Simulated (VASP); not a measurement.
# C on the N site in a supercell of GaN, part 15 of 17

Wanted: what C on the N site costs in GaN and how the lattice relaxes round it. The start is a cell from a database of measured crystal structures.

VASP 6.6.1, plane waves and PAW; the level of theory is named at each step.

Still holding for the runs below: The k-mesh is coarse for exact exchange; levels may shift by about 0.1 eV on a finer one.

So far. Step 23 (Perfect supercell, share of exact exchange, functional …): Energy at zero smearing: -547.30464 eV. Step 24 (Defect, share of exact exchange, functional HSE06 …): Energy at zero smearing: -541.17170 eV.

The database entry behind the starting cell differs from later determinations by our own check (about 0.3 % short, ideal inner coordinate), so it need not match the best structure at ambient conditions.

### Step 25. Perfect supercell, share of exact exchange, functional HSE06, share of exact exchange 0.35

This step: HSE06; plane waves and PAW (Ga, N) (VASP 6.6.1).

System of this step: GaN. The cell holds 72 atoms: 36 Ga and 36 N. Its edges and angles: a = 9.742 Å, b = 9.742 Å, c = 10.566 Å, α = 90.0°, β = 90.0°, γ = 120.0°. It derives from GaN.

The input, INCAR:

```
SYSTEM = GaN
PREC = Normal
ENCUT = 400
EDIFF = 1E-04
NELM = 100
ISMEAR = 0
SIGMA = 0.05
LREAL = Auto
ALGO = All
LHFCALC = .TRUE.
AEXX = 0.35
GGA = PE
HFSCREEN = 0.2
LASPH = .TRUE.
NBANDS = 194
PRECFOCK = Fast
LORBIT = 11
LWAVE = .FALSE.
LCHARG = .FALSE.
ISYM = 0
```

The input, POSCAR:

```
GaN
1.0
    9.7424511399      0.0000000000      0.0000000000
   -4.8712255698      8.4372101820      0.0000000000
    0.0000000000      0.0000000000     10.5659880522
Ga N
36 36
Direct
    0.2222222222      0.1111111111      0.2495338676
    0.2222222222      0.1111111111      0.7495338676
    0.2222222222      0.4444444444      0.2495338676
    0.2222222222      0.4444444444      0.7495338676
    0.2222222222      0.7777777778      0.2495338676
    0.2222222222      0.7777777778      0.7495338676
    0.5555555556      0.1111111111      0.2495338676
    0.5555555556      0.1111111111      0.7495338676
    0.5555555556      0.4444444444      0.2495338676
    0.5555555556      0.4444444444      0.7495338676
    0.5555555556      0.7777777778      0.2495338676
    0.5555555556      0.7777777778      0.7495338676
    0.8888888889      0.1111111111      0.2495338676
    0.8888888889      0.1111111111      0.7495338676
    0.8888888889      0.4444444444      0.2495338676
    0.8888888889      0.4444444444      0.7495338676
    0.8888888889      0.7777777778      0.2495338676
    0.8888888889      0.7777777778      0.7495338676
    0.1111111111      0.2222222222      0.4995338676
    0.1111111111      0.2222222222      0.9995338676
    0.1111111111      0.5555555556      0.4995338676
    0.1111111111      0.5555555556      0.9995338676
    0.1111111111      0.8888888889      0.4995338676
    0.1111111111      0.8888888889      0.9995338676
    0.4444444444      0.2222222222      0.4995338676
    0.4444444444      0.2222222222      0.9995338676
    0.4444444444      0.5555555556      0.4995338676
    0.4444444444      0.5555555556      0.9995338676
    0.4444444444      0.8888888889      0.4995338676
    0.4444444444      0.8888888889      0.9995338676
    0.7777777778      0.2222222222      0.4995338676
    0.7777777778      0.2222222222      0.9995338676
    0.7777777778      0.5555555556      0.4995338676
    0.7777777778      0.5555555556      0.9995338676
    0.7777777778      0.8888888889      0.4995338676
    0.7777777778      0.8888888889      0.9995338676
    0.2222222222      0.1111111111      0.4379661324
    0.2222222222      0.1111111111      0.9379661324
    0.2222222222      0.4444444444      0.4379661324
    0.2222222222      0.4444444444      0.9379661324
    0.2222222222      0.7777777778      0.4379661324
    0.2222222222      0.7777777778      0.9379661324
    0.5555555556      0.1111111111      0.4379661324
    0.5555555556      0.1111111111      0.9379661324
    0.5555555556      0.4444444444      0.4379661324
    0.5555555556      0.4444444444      0.9379661324
    0.5555555556      0.7777777778      0.4379661324
    0.5555555556      0.7777777778      0.9379661324
    0.8888888889      0.1111111111      0.4379661324
    0.8888888889      0.1111111111      0.9379661324
    0.8888888889      0.4444444444      0.4379661324
    0.8888888889      0.4444444444      0.9379661324
    0.8888888889      0.7777777778      0.4379661324
    0.8888888889      0.7777777778      0.9379661324
    0.1111111111      0.2222222222      0.1879661324
    0.1111111111      0.2222222222      0.6879661324
    0.1111111111      0.5555555556      0.1879661324
    0.1111111111      0.5555555556      0.6879661324
    0.1111111111      0.8888888889      0.1879661324
    0.1111111111      0.8888888889      0.6879661324
    0.4444444444      0.2222222222      0.1879661324
    0.4444444444      0.2222222222      0.6879661324
    0.4444444444      0.5555555556      0.1879661324
    0.4444444444      0.5555555556      0.6879661324
    0.4444444444      0.8888888889      0.1879661324
    0.4444444444      0.8888888889      0.6879661324
    0.7777777778      0.2222222222      0.1879661324
    0.7777777778      0.2222222222      0.6879661324
    0.7777777778      0.5555555556      0.1879661324
    0.7777777778      0.5555555556      0.6879661324
    0.7777777778      0.8888888889      0.1879661324
    0.7777777778      0.8888888889      0.6879661324
```

The input, KPOINTS:

```
Automatic mesh
0
Gamma
1 1 1
0 0 0
```

PAW data sets: Ga and N (PBE family, release 64).

Launch:

```bash
$ export OMP_NUM_THREADS=5
$ mpirun -np 1 vasp_gam
```

Log:

```text
[... set-up lines as in an earlier step ...]
 entering main loop
       N       E                     dE             d eps       ncg     rms           ort
SDA:   1    -0.561896209418E+03   -0.56190E+03    0.00000E+00   194   0.115E+02   0.000E+00
 gam= 0.000 g(H,U,f)=  0.106E+02 0.918E+00 0.179E-13 ort(H,U,f) = 0.000E+00 0.000E+00 0.000E+00
 gam= 0.000 trial= 0.400  step=  0.7848 mean=  0.4000
CGA:   2    -0.566440165411E+03   -0.45440E+01   -0.45272E+01   194   0.144E+01   0.945E-01
 gam= 0.125 g(H,U,f)=  0.926E+00 0.518E+00 0.182E-14 ort(H,U,f) =-0.497E+00 0.592E+00 0.229E-14
 gam= 0.125 trial= 0.438  step=  0.6222 mean=  0.4385
CGA:   3    -0.566897584430E+03   -0.45742E+00   -0.45304E+00   194   0.301E+00   0.377E-01
 gam= 0.208 g(H,U,f)=  0.238E+00 0.624E-01 0.193E-16 ort(H,U,f) =-0.142E+00 0.179E+00 0.534E-16
 gam= 0.208 trial= 0.457  step=  0.8548 mean=  0.4569
CGA:   4    -0.567030688914E+03   -0.13310E+00   -0.13180E+00   194   0.543E-01   0.604E-02
 gam= 0.181 g(H,U,f)=  0.431E-01 0.112E-01 0.260E-14 ort(H,U,f) =-0.324E-01 0.384E-01 0.106E-13
 gam= 0.181 trial= 0.497  step=  0.7314 mean=  0.4966
CGA:   5    -0.567051015971E+03   -0.20327E-01   -0.20265E-01   194   0.111E-01   0.455E-03
 gam= 0.205 g(H,U,f)=  0.910E-02 0.202E-02 0.176E-19 ort(H,U,f) =-0.675E-02 0.721E-02 0.131E-18
 gam= 0.205 trial= 0.520  step=  0.7346 mean=  0.5201
CGA:   6    -0.567055141694E+03   -0.41257E-02   -0.41210E-02   194   0.191E-02   0.357E-04
 gam= 0.172 g(H,U,f)=  0.156E-02 0.353E-03 0.102E-14 ort(H,U,f) =-0.130E-02 0.134E-02 0.835E-14
 gam= 0.172 trial= 0.542  step=  0.7464 mean=  0.5416
CGA:   7    -0.567055856877E+03   -0.71518E-03   -0.71639E-03   194   0.343E-03  -0.122E-04
 gam= 0.179 g(H,U,f)=  0.271E-03 0.719E-04 0.405E-17 ort(H,U,f) =-0.257E-03 0.245E-03 0.764E-16
 gam= 0.179 trial= 0.562  step=  0.7665 mean=  0.5620
CGA:   8    -0.567055988320E+03   -0.13144E-03   -0.13063E-03   194   0.712E-04   0.791E-05
 gam= 0.208 g(H,U,f)=  0.569E-04 0.143E-04 0.114E-17 ort(H,U,f) =-0.384E-04 0.463E-04-0.854E-17
 gam= 0.208 trial= 0.582  step=  0.6336 mean=  0.5825
CGA:   9    -0.567056011556E+03   -0.23236E-04   -0.23070E-04   194   0.156E-04   0.647E-05
 gam= 0.220 g(H,U,f)=  0.118E-04 0.382E-05 0.212E-17 ort(H,U,f) =-0.407E-05 0.105E-04-0.939E-18
 gam= 0.220 trial= 0.588  step=  0.5929 mean=  0.5876
 final diagonalization occupied
   1 F= -.56705601E+03 E0= -.56705601E+03  d E =-.483991E-14
```

The job ended after 4.9 min (1 × NVIDIA H100 80GB HBM3, 81559 MiB with 1 MPI rank of AMD EPYC 7R13 (Zen 3), card shared with another run, shared host; peak memory 1.5 GiB).

Parts of OUTCAR (step 25):

```text
 POSITION                                       TOTAL-FORCE (eV/Angst)
 -----------------------------------------------------------------------------------
      1.62374      0.93747      2.63657         0.000137     -0.000062     -0.038895
      1.62374      0.93747      7.91957         0.000169     -0.000066     -0.038922
      0.00000      3.74987      2.63657         0.000111     -0.000002     -0.038909
      0.00000      3.74987      7.91957         0.000119     -0.000002     -0.038927
     -1.62374      6.56227      2.63657         0.000115     -0.000077     -0.038857
     -1.62374      6.56227      7.91957         0.000115     -0.000071     -0.038910
      4.87123      0.93747      2.63657         0.000096     -0.000031     -0.038882
      4.87123      0.93747      7.91957         0.000136     -0.000028     -0.038962
      3.24748      3.74987      2.63657         0.000101     -0.000072     -0.038929
      3.24748      3.74987      7.91957         0.000095     -0.000080     -0.038923
      1.62374      6.56227      2.63657         0.000073     -0.000105     -0.038866
      1.62374      6.56227      7.91957         0.000074     -0.000074     -0.038910
      8.11871      0.93747      2.63657         0.000077     -0.000037     -0.038873
      8.11871      0.93747      7.91957         0.000029     -0.000043     -0.038912
[...]
-----------------------------------------------------------------------------------
    total drift:                                0.000160     -0.000203      1.042849

  FREE ENERGIE OF THE ION-ELECTRON SYSTEM (eV)
  ---------------------------------------------------
  free  energy   TOTEN  =      -567.0560115562 eV

  energy  without entropy=     -567.0560115562  energy(sigma->0) =     -567.05601156

[... 2 parts as in an earlier step ...]

[... 1 further part left out ...]
[key lines of the parts left out:]
E-fermi :   1.7136
```

Energy at zero smearing: -567.05601 eV.

### Step 26. Defect, share of exact exchange, functional HSE06, share of exact exchange 0.35

This step: HSE06; plane waves and PAW (Ga, C, N) (VASP 6.6.1).

System of this step: Ga36CN35. The cell holds 72 atoms: 36 Ga, 1 C and 35 N. Cell: a = 9.742 Å, b = 9.742 Å, c = 10.566 Å, α = 90.0°, β = 90.0°, γ = 120.0°. It derives from GaN. Nearest the centre at fractional (0.222, 0.111, 0.438): C37 at 0.00 Å, Ga25 at 1.96 Å, Ga23 at 1.96 Å, Ga19 at 1.96 Å, Ga1 at 1.96 Å, N53 at 3.26 Å, N43 at 3.26 Å, N39 at 3.26 Å. The cell carries charge −1.

This cell carries charge -1, set by NELECT and balanced by a uniform background.

INCAR, as its differences from that of step 25:

```diff
@@ -1,2 +1,2 @@
-SYSTEM = GaN
+SYSTEM = Ga36CN35
 PREC = Normal
@@ -14,2 +14,3 @@
 LASPH = .TRUE.
+NELECT = 288
 NBANDS = 194
```

The input, POSCAR:

```
Ga36CN35
1.0
    9.7424511399      0.0000000000      0.0000000000
   -4.8712255698      8.4372101820      0.0000000000
    0.0000000000      0.0000000000     10.5659880522
Ga C N
36 1 35
Direct
    0.2220673183      0.1110455081      0.2522020163
    0.2220235360      0.1107959514      0.7473423536
    0.2213455365      0.4429051721      0.2502312880
    0.2220126724      0.4441967820      0.7495223191
    0.2215643496      0.7782816603      0.2502670909
    0.2222433283      0.7774582852      0.7494098334
    0.5548517615      0.1119141622      0.2502101767
    0.5555160381      0.1110545503      0.7493743004
    0.5550110253      0.4430575026      0.2502349110
    0.5556912929      0.4443044810      0.7495171429
    0.5556591401      0.7776668066      0.2504766758
    0.5556812671      0.7775719020      0.7491153431
    0.8900608851      0.1118236799      0.2502059189
    0.8886577711      0.1109783107      0.7493530600
    0.8889055927      0.4443887003      0.2497862830
    0.8888946307      0.4442828953      0.7494722354
    0.8904703287      0.7782905495      0.2502480381
    0.8890008382      0.7774880204      0.7494174039
    0.1126201349      0.2205698573      0.4992685582
    0.1109150457      0.2219492641      0.9984634216
    0.1112758304      0.5556051030      0.4995149905
    0.1112725405      0.5555429716      0.9998783780
    0.1130454997      0.8922573248      0.4991939701
    0.1112059620      0.8887507867      0.9984818519
    0.4410292918      0.2206921948      0.4991826449
    0.4442215641      0.2220689551      0.9985382671
    0.4439515467      0.5544958889      0.4988533147
    0.4444690744      0.5555130340      0.0000304886
    0.4440877212      0.8894702717      0.4986077873
    0.4445424198      0.8888613982      0.9999629462
    0.7776526401      0.2220815403      0.4995186903
    0.7776057558      0.2220295829      0.9998478198
    0.7777801552      0.5556792577      0.4995250917
    0.7776681873      0.5555593182      0.9999077864
    0.7791377917      0.8894701147      0.4985996092
    0.7778254277      0.8888106682      0.9999495550
    0.2221422891      0.1111986761      0.4383060754
    0.2220223619      0.1109172180      0.9366200317
    0.2216958636      0.4458393842      0.4383436333
    0.2226709157      0.4450493500      0.9379298185
    0.2218097894      0.7758037436      0.4383325983
    0.2228101691      0.7773709145      0.9378597952
    0.5574838854      0.1118169901      0.4383283907
    0.5557219044      0.1105728359      0.9378388097
    0.5576249151      0.4459276107      0.4383530104
    0.5558335435      0.4451106295      0.9379433306
    0.5557645272      0.7778018340      0.4385826833
    0.5556257681      0.7777238441      0.9379693434
    0.8874256812      0.1117646312      0.4382892098
    0.8879691126      0.1105508293      0.9377964728
    0.8889865685      0.4444825569      0.4382642957
    0.8888682325      0.4443674127      0.9380898964
    0.8877812356      0.7758056899      0.4383212036
    0.8881631390      0.7773677060      0.9378713789
    0.1103140345      0.2226631594      0.1850861683
    0.1099730744      0.2229622348      0.6901952551
    0.1112093857      0.5555531441      0.1880587539
    0.1109590833      0.5552703946      0.6883748326
    0.1107001160      0.8876755234      0.1850951284
    0.1102165814      0.8866588670      0.6901271463
    0.4454216421      0.2227533887      0.1851414150
    0.4462321114      0.2230740573      0.6901569760
    0.4443525972      0.5553891677      0.1884433172
    0.4444146894      0.5554132622      0.6879426879
    0.4445459900      0.8888991198      0.1884018916
    0.4445898924      0.8886573549      0.6877648230
    0.7775871331      0.2221032973      0.1880302653
    0.7777250952      0.2222204342      0.6883310793
    0.7777719388      0.5555322344      0.1880686608
    0.7778728099      0.5553040808      0.6883955753
    0.7779434345      0.8888048762      0.1883877750
    0.7777882271      0.8886414147      0.6877478793
```

KPOINTS is that of step 25.

Potentials, in the order of the species: Ga, C and N (PBE family, release 64).

Log:

```text
[... set-up lines as in an earlier step ...]
 entering main loop
       N       E                     dE             d eps       ncg     rms           ort
SDA:   1    -0.555678505853E+03   -0.55568E+03    0.00000E+00   194   0.115E+02   0.000E+00
 gam= 0.000 g(H,U,f)=  0.106E+02 0.908E+00 0.246E-10 ort(H,U,f) = 0.000E+00 0.000E+00 0.000E+00
 gam= 0.000 trial= 0.400  step=  0.7871 mean=  0.4000
CGA:   2    -0.560220974358E+03   -0.45425E+01   -0.45253E+01   194   0.142E+01   0.957E-01
 gam= 0.123 g(H,U,f)=  0.908E+00 0.508E+00 0.230E-16 ort(H,U,f) =-0.486E+00 0.581E+00 0.201E-18
 gam= 0.123 trial= 0.439  step=  0.6252 mean=  0.4387
CGA:   3    -0.560671567306E+03   -0.45059E+00   -0.44624E+00   194   0.303E+00   0.370E-01
 gam= 0.214 g(H,U,f)=  0.240E+00 0.622E-01 0.226E-11 ort(H,U,f) =-0.138E+00 0.175E+00 0.522E-11
 gam= 0.214 trial= 0.457  step=  0.8445 mean=  0.4574
CGA:   4    -0.560803937216E+03   -0.13237E+00   -0.13110E+00   194   0.549E-01   0.601E-02
 gam= 0.181 g(H,U,f)=  0.437E-01 0.111E-01 0.204E-12 ort(H,U,f) =-0.320E-01 0.380E-01 0.106E-11
 gam= 0.181 trial= 0.496  step=  0.7232 mean=  0.4961
CGA:   5    -0.560824238704E+03   -0.20301E-01   -0.20242E-01   194   0.114E-01   0.445E-03
 gam= 0.207 g(H,U,f)=  0.912E-02 0.223E-02 0.118E-18 ort(H,U,f) =-0.690E-02 0.734E-02 0.396E-18
 gam= 0.207 trial= 0.519  step=  0.7389 mean=  0.5188
CGA:   6    -0.560828471275E+03   -0.42326E-02   -0.42277E-02   194   0.199E-02   0.347E-04
 gam= 0.175 g(H,U,f)=  0.163E-02 0.363E-03 0.286E-15 ort(H,U,f) =-0.129E-02 0.132E-02 0.809E-14
 gam= 0.175 trial= 0.541  step=  0.7200 mean=  0.5408
CGA:   7    -0.560829188412E+03   -0.71714E-03   -0.71796E-03   194   0.399E-03  -0.964E-05
 gam= 0.201 g(H,U,f)=  0.316E-03 0.833E-04 0.372E-16 ort(H,U,f) =-0.261E-03 0.251E-03 0.269E-15
 gam= 0.201 trial= 0.559  step=  0.6991 mean=  0.5587
CGA:   8    -0.560829327626E+03   -0.13921E-03   -0.13876E-03   194   0.960E-04   0.647E-05
 gam= 0.241 g(H,U,f)=  0.765E-04 0.195E-04 0.233E-16 ort(H,U,f) =-0.455E-04 0.519E-04-0.521E-16
 gam= 0.241 trial= 0.573  step=  0.6061 mean=  0.5728
CGA:   9    -0.560829357293E+03   -0.29667E-04   -0.29560E-04   194   0.195E-04   0.642E-05
 gam= 0.203 g(H,U,f)=  0.152E-04 0.431E-05 0.387E-17 ort(H,U,f) =-0.688E-05 0.133E-04 0.473E-17
 gam= 0.203 trial= 0.576  step=  0.6343 mean=  0.5761
 final diagonalization occupied
   1 F= -.56082936E+03 E0= -.56082936E+03  d E =-.596054E-14
```

Elapsed: 4.8 min, on 1 × NVIDIA H100 80GB HBM3, 81559 MiB with 1 MPI rank; peak memory 1.5 GiB.

From OUTCAR (step 26):

```text
 POSITION                                       TOTAL-FORCE (eV/Angst)
 -----------------------------------------------------------------------------------
      1.62255      0.93691      2.66476        -0.000623     -0.000552      0.041954
      1.62334      0.93481      7.89641         0.004086      0.009440     -0.023349
     -0.00104      3.73688      2.64394        -0.005033     -0.004644     -0.022047
     -0.00084      3.74778      7.91944        -0.013184     -0.034598     -0.029624
     -1.63261      6.56653      2.64432        -0.014345     -0.003562     -0.022420
     -1.62198      6.55958      7.91826        -0.038389      0.005560     -0.025282
      4.86046      0.94424      2.64372        -0.001013      0.011240     -0.017065
      4.87112      0.93699      7.91788        -0.022707      0.033902     -0.025265
      3.24893      3.73817      2.64398         0.002229     -0.011857     -0.016518
      3.24949      3.74869      7.91939         0.009433     -0.041459     -0.028880
      1.62529      6.56134      2.64653        -0.001079      0.001797     -0.013635
      1.62597      6.56054      7.91514        -0.005600      0.001205     -0.032355
      8.12666      0.94348      2.64367         0.011797      0.010833     -0.018353
      8.11710      0.93635      7.91766         0.030274      0.034423     -0.018802
[...]
-----------------------------------------------------------------------------------
    total drift:                               -0.015002     -0.020567      0.760001

  FREE ENERGIE OF THE ION-ELECTRON SYSTEM (eV)
  ---------------------------------------------------
  free  energy   TOTEN  =      -560.8293572932 eV

  energy  without entropy=     -560.8293572932  energy(sigma->0) =     -560.82935729

[... 2 parts as in an earlier step ...]

[... 1 further part left out ...]
[key lines of the parts left out:]
E-fermi :   2.1348
```

Energy at zero smearing: -560.82936 eV.

(Continued in part 16 of 17.)

[Lines on the potential files, build, host, timing and source positions are cut from VASP's logs without a mark.]

[Logs are printed without paths, hosts, clocks, repeated set-up lines and the standing remarks that a program may print on its own settings, such as how far it seeks lower states.]

[Hosts, paths, dates, database ids (printed as entryN), source tags and the programs' standing remarks are cut or masked in the printed files.]

[In band tables of VASP the shares of atoms and orbitals are scaled to a sum of 1 inside the atoms' spheres.]

[Runs that stopped without an error message from VASP are left out.]
